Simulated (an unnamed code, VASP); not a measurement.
# SrC2 in two plane-wave programs

Wanted: the spread between two codes on one cell, functional and k mesh. The structure shown is frame 40 of the unnamed code's trajectory.

Program: the unnamed code. Level of theory: plane waves, with VASP 6.6.1 beside it; r2SCAN. Results are calculated unless marked as measured.

## 1. The starting structure

The cell holds 24 atoms: 8 Sr and 16 C. Its edges and angles: a = 7.045 Å, b = 8.888 Å, c = 8.888 Å, α = 60.4°, β = 75.2°, γ = 75.2°. It derives from SrC2. As first built, before any earlier steps moved the atoms or strained the cell (in the runner's words): kind md; temperature_k 600.

## 2. The unnamed code: dynamics, r2SCAN

The unnamed code runs on its default PAW (the set named soft_2) files.

One frame of this run of dynamics is then solved in both programs, so the motion causes no difference.

Input file input.yaml:

```yaml
crystal:
  lattice:
    - [-7.0455, 0.0, 0.0]
    - [-2.2746643701, -4.4681, 7.3391832627]
    - [-2.2746643701, 4.4681, 7.3391832627]
  atoms:
    - { symbol: Sr, position: [0.0, 0.46665, 0.28335] }
    - { symbol: Sr, position: [0.0, 0.96665, 0.78335] }
    - { symbol: Sr, position: [0.5, 0.21665, 0.53335] }
    - { symbol: Sr, position: [0.5, 0.71665, 0.03335] }
    - { symbol: Sr, position: [0.0, 0.53335, 0.71665] }
    - { symbol: Sr, position: [0.0, 0.03335, 0.21665] }
    - { symbol: Sr, position: [0.5, 0.28335, 0.96665] }
    - { symbol: Sr, position: [0.5, 0.78335, 0.46665] }
    - { symbol: C, position: [0.222, 0.613, 0.948] }
    - { symbol: C, position: [0.222, 0.113, 0.448] }
    - { symbol: C, position: [0.722, 0.363, 0.198] }
    - { symbol: C, position: [0.722, 0.863, 0.698] }
    - { symbol: C, position: [0.778, 0.802, 0.137] }
    - { symbol: C, position: [0.778, 0.302, 0.637] }
    - { symbol: C, position: [0.278, 0.552, 0.387] }
    - { symbol: C, position: [0.278, 0.052, 0.887] }
    - { symbol: C, position: [0.778, 0.387, 0.052] }
    - { symbol: C, position: [0.778, 0.887, 0.552] }
    - { symbol: C, position: [0.278, 0.137, 0.302] }
    - { symbol: C, position: [0.278, 0.637, 0.802] }
    - { symbol: C, position: [0.222, 0.198, 0.863] }
    - { symbol: C, position: [0.222, 0.698, 0.363] }
    - { symbol: C, position: [0.722, 0.948, 0.113] }
    - { symbol: C, position: [0.722, 0.448, 0.613] }
kpoints:
  mp_grid: { grid: [2, 2, 2] }
scf:
  occupations: { method: fermi_dirac, width: 0.05 }
  n_extra_bands: 25
hamiltonian:
  xc: r2scan
  pseudopotentials: { kind: paw }
output:
  forces: true
md:
  timestep: 1.0
  n_steps: 60
  ensemble: nvt_langevin
  temperature: 600
  seed: 20
```

Command:

```sh
$ dft run input.yaml --threads 4 --pin off --max-ram 10240MiB --backend cpu --events-out ev --progress --plain --runs-dir out
```

Numbers of over 12 decimals in the logs are rounded to 6 here.

Output:

```text
Warning: md: disabling space-group detection — thermal motion breaks the input geometry's symmetry, so no spatial operation reduces the k-mesh or symmetrises the density; time reversal is kept, so that k and −k are solved as one point where they differ and the mesh holds both, and exact exchange and, on two spinor components, a DFT+U term hold to it where the run has them: on two components no moment then forms, and  [...]
scf.n_extra_bands = 25 over 72 filled bands (N_el = 144.0): the run solves 97 bands
Engine: dft, x86_64-unknown-linux-gnu
Pseudopotentials: kind: paw
Pseudopotential: Sr, paw, valence charge 10, recommended cutoff 500 eV (meta_gga), Sr.paw
Pseudopotential: C, paw, valence charge 4, recommended cutoff 500 eV (meta_gga), C.paw
Functional definition: r2SCAN
  parameter k0 = 0.174
  parameter k1 = 0.065
  parameter a1 = 4.9479
  exchange = r2scan_x(k0 = k0, k1 = k1, a1 = a1)
  correlation = r2scan_c
Crystal: 24 atoms, lattice volume = 462.075 Å³
Basis set: ecut = 500 eV, 11711 PW (Γ), exchange–correlation on 216×288×288 points (64 copies of the dense FFT grid, shifted against one another)
Bands: 97, of which v1, the nominal top of the filled ones, is band 72 counted from 1 (71 counted from 0)
Symmetry: 1 space group operations
k-points: 8
Non-local potential: Sr, projectors of the file, l = 0: 3, l = 1: 2, l = 2: 2
Non-local potential: C, projectors of the file, l = 0: 2, l = 1: 2, l = 2: 1
PAW form: soft (Blöchl's): semilocal exchange-correlation on the pseudo side does not see the compensation charge
PAW frozen core: Sr, regenerated for the run's functional (the file was generated under x = pbe(κ = 0.804, μ = 0.219515), c = pbe(β = 0.066725))
PAW frozen core: C, regenerated for the run's functional (the file was generated under x = pbe(κ = 0.804, μ = 0.219515), c = pbe(β = 0.066725))
PAW one-centre angular grid: Sr, 302 points (default); XC on 160 Gauss nodes
PAW one-centre angular grid: C, 302 points (default); XC on 239 of its mesh's 2573 points in the sphere
Initial density: superposition of atomic densities (neutral atoms: chi_scale 0, normalization atom), corrected by the library's trained network
Initial wavefunctions: pseudopotential atomic-orbital guess
Functional: x = r2scan, c = r2scan; τ floored in thin density (d = 2e-4 eV/Å³)
SCF iter   1: F=—  HF=-32468.837075 eV  |F-HF|=—  |Δ(HF+E_count)|=         —  Δρ=4.63e-3  dr2=5.90e-2  dr2_τ=3.69e0  ethr=1.77e-3  ⟨swp⟩=9.5  Hψ=4546  notcnv=0  defer=39
preconditioner: auto → Resta (q_TF=auto, 2.246 Å⁻¹)  ε∞=2.9  [insulator: Δε(μ)=2.878 eV  Ē_g=14.298 eV  σ=0.050 eV  W_gap=1.00  n_scr=90 (ndim 8)  ℏωp=19.5 eV  f_vac=0.000  D(μ)=0.00/eV (n_scr^D=0)  ε∞_Penn≈2.9]
SCF iter   2: F=—  HF=-32468.991491 eV  |F-HF|=—  |Δ(HF+E_count)|=   1.54e-1  Δρ=3.23e-3  dr2=2.25e-2  dr2_τ=1.79e-3  ethr=4.10e-5  ⟨swp⟩=2.8  Hψ=1543  notcnv=0  defer=151
SCF iter   3: F=—  HF=-32468.961825 eV  |F-HF|=—  |Δ(HF+E_count)|=   2.97e-2  Δρ=6.58e-4  dr2=2.31e-3  dr2_τ=6.11e-4  ethr=1.56e-5  ⟨swp⟩=2.6  Hψ=1147  notcnv=0  defer=151
SCF iter   4: F=—  HF=-32468.961414 eV  |F-HF|=—  |Δ(HF+E_count)|=   4.12e-4  Δρ=2.69e-4  dr2=1.35e-4  dr2_τ=1.48e-5  ethr=1.60e-6  ⟨swp⟩=2.0  Hψ=944  notcnv=0  defer=151
SCF iter   5: F=—  HF=-32468.961380 eV  |F-HF|=—  |Δ(HF+E_count)|=   3.40e-5  Δρ=5.22e-5  dr2=8.65e-6  dr2_τ=9.24e-7  ethr=9.36e-8  ⟨swp⟩=2.8  Hψ=1136  notcnv=0  defer=151
SCF iter   6: F=—  HF=-32468.960876 eV  |F-HF|=—  |Δ(HF+E_count)|=   5.03e-4  Δρ=1.48e-5  dr2=1.15e-6  dr2_τ=1.44e-7  ethr=6.01e-9  ⟨swp⟩=2.8  Hψ=1193  notcnv=0  defer=151
SCF iter   7: F=—  HF=-32468.960876 eV  |F-HF|=—  |Δ(HF+E_count)|=   1.11e-7  Δρ=7.66e-6  dr2=3.45e-7  dr2_τ=3.45e-8  ethr=7.97e-10  ⟨swp⟩=2.0  Hψ=945  notcnv=0  defer=151
SCF iter   8: F=-32468.960876 eV  HF=-32468.960876 eV  |F-HF|=9.66e-9  |Δ(HF+E_count)|=   2.07e-8  Δρ=2.05e-6  dr2=1.53e-8  dr2_τ=1.98e-9  ethr=1.67e-11  ⟨swp⟩=4.0  Hψ=3127  notcnv=0
SCF 1 converged in 8 iterations: F = -32468.960876 eV  dr2 = 1.53e-8
  greatest PAW one-centre occupation: 0.988 electrons in one spin orbital (limit 2), on the Sr atom at site 0 (counted from 0), in its partial waves of l = 0
md step     0: t =     0.00 fs  T =     0.0 K  F+E_penalty+E_count = -32468.96087622 eV  E_kin = 0.000000 eV  (8 SCF iters)
[...]
md step    56: t =    56.00 fs  T =   616.0 K  F+E_penalty+E_count = -32470.13406906 eV  E_kin = 1.910976 eV  (6 SCF iters)
[...]
md step    57: t =    57.00 fs  T =   636.2 K  F+E_penalty+E_count = -32470.20310975 eV  E_kin = 1.973560 eV  (6 SCF iters)
[...]
md step    58: t =    58.00 fs  T =   594.3 K  F+E_penalty+E_count = -32470.00792193 eV  E_kin = 1.843776 eV  (6 SCF iters)
[...]
md step    59: t =    59.00 fs  T =   485.2 K  F+E_penalty+E_count = -32469.64424037 eV  E_kin = 1.505111 eV  (6 SCF iters)
[...]
md step    60: t =    60.00 fs  T =   382.3 K  F+E_penalty+E_count = -32469.27270421 eV  E_kin = 1.186092 eV  (8 SCF iters)
SCF converged after 8 iterations
the last check of whether an eigenvalue changes by more than its tolerance under the output density was not made (final_scf_spared)
Free energy (F): -32469.272704 eV
Harris-Foulkes:  -32469.272704 eV  (|F-HF|=1.44e-9)
Internal energy: -32469.272704 eV  (E = F + TS)
E sigma→0 (E₀):  -32469.272704 eV
Fermi energy:    5.504157 eV
--- Per-component energies (eV) ---
  E_band       = -984.485380
  E_kinetic    = 3322.850461
  E_local      = -7208.940949  (includes V_loc(G=0)·N_el)
  E_nonlocal   = 2050.234888
  E_hartree    = 1793.791190
  E_xc         = -2048.339692
  E_vxc        = -2441.483527  (∫ρ·V_xc dr)
  E_paw        = -23328.975059  (= ΣΔE_a)
  E_vpaw       = -426.952883  (= ΣTr[D̂ρ^β])
  E_aug_tail   = 0.000050  (compensation charges beyond the density's cutoff)
  E_vtau       = 132.223396  (kinetic-family band-sum trace: ∫τ·v_τ [+ j·A + Jᵃ·Aᵃ] dr)
  E_ewald      = -7048.328920
  E_core_change = -1.564672  (= ΣΔE_core)
  E_smearing   = -0.000000  (= −TS)
  E_closure    = -0.000000  (closes the sum)
  Σ components = -32469.272704   (vs F -32469.272704, Δ=0.00e0)
--- Forces (eV/Å), atoms counted from 1 ---
  atom   1  Sr     0.40243573     0.07391386    -0.14273685
  atom   2  Sr    -0.17534923    -0.08155521    -0.37935531
  atom   3  Sr     0.11031607     0.24299633     0.04157591
  atom   4  Sr    -0.29907819    -0.02082730    -0.12301852
  atom   5  Sr    -0.38622802    -0.58506152    -0.34426876
  atom   6  Sr    -0.04936436    -0.34157767     0.47054767
  atom   7  Sr     0.50838007     0.08896133    -0.40574392
  atom   8  Sr     0.24752136     0.02580121     0.31040136
  atom   9  C     -0.36932237    -3.27613972     0.01644525
  atom  10  C     -0.33784776    -2.87842993    -3.39654867
  atom  11  C     -0.08774983    -3.00305215    -2.07396447
  atom  12  C     -1.02752920    -3.55853903    -1.45494135
  atom  13  C      0.15711701    -2.81461837     1.52058310
  atom  14  C     -0.14336988    -4.24880501     1.60389086
  atom  15  C      0.33236660    -3.79721001     1.06578963
  atom  16  C      0.90753153    -3.07875713     3.08732067
  atom  17  C      0.14748338     3.61176133     2.61810819
  atom  18  C      1.25186806     3.61942955     1.50221815
  atom  19  C      0.15515756     3.03641705     3.16601831
  atom  20  C      0.49896383     3.02540584    -0.15015572
  atom  21  C     -0.76587215     2.75564896    -3.13639534
  atom  22  C     -0.81198188     4.11679872    -1.56642476
  atom  23  C     -0.23240058     3.32661260    -1.00109771
  atom  24  C     -0.03304766     3.76085602    -1.22821710
  max |Σ_I F_I| component: 3.06e-5 eV/Å
--- MD trajectory: 60 steps, t = 0.0 → 60.0 fs ---
  final state: T = 382.3 K   F+E_penalty+E_count = -32469.27270421 eV   E_kin = 1.186092 eV
```

Elapsed: 7.6 min, on 4 threads of Intel Xeon Platinum 8581C at 2.10GHz (Emerald Rapids), shared host; peak memory 2.7 GiB.

(Continued in part 2 of 2.)

[Lines on the potential files, build, host, timing and source positions are cut from VASP's logs without a mark.]

[Logs are printed without paths, hosts, clocks, repeated set-up lines and the standing remarks that a program may print on its own settings, such as how far it seeks lower states.]

[Hosts, paths, dates, database ids (printed as entryN), source tags and the programs' standing remarks are cut or masked in the printed files.]

[VASP runs that did not converge can be left out without a line of their own.]
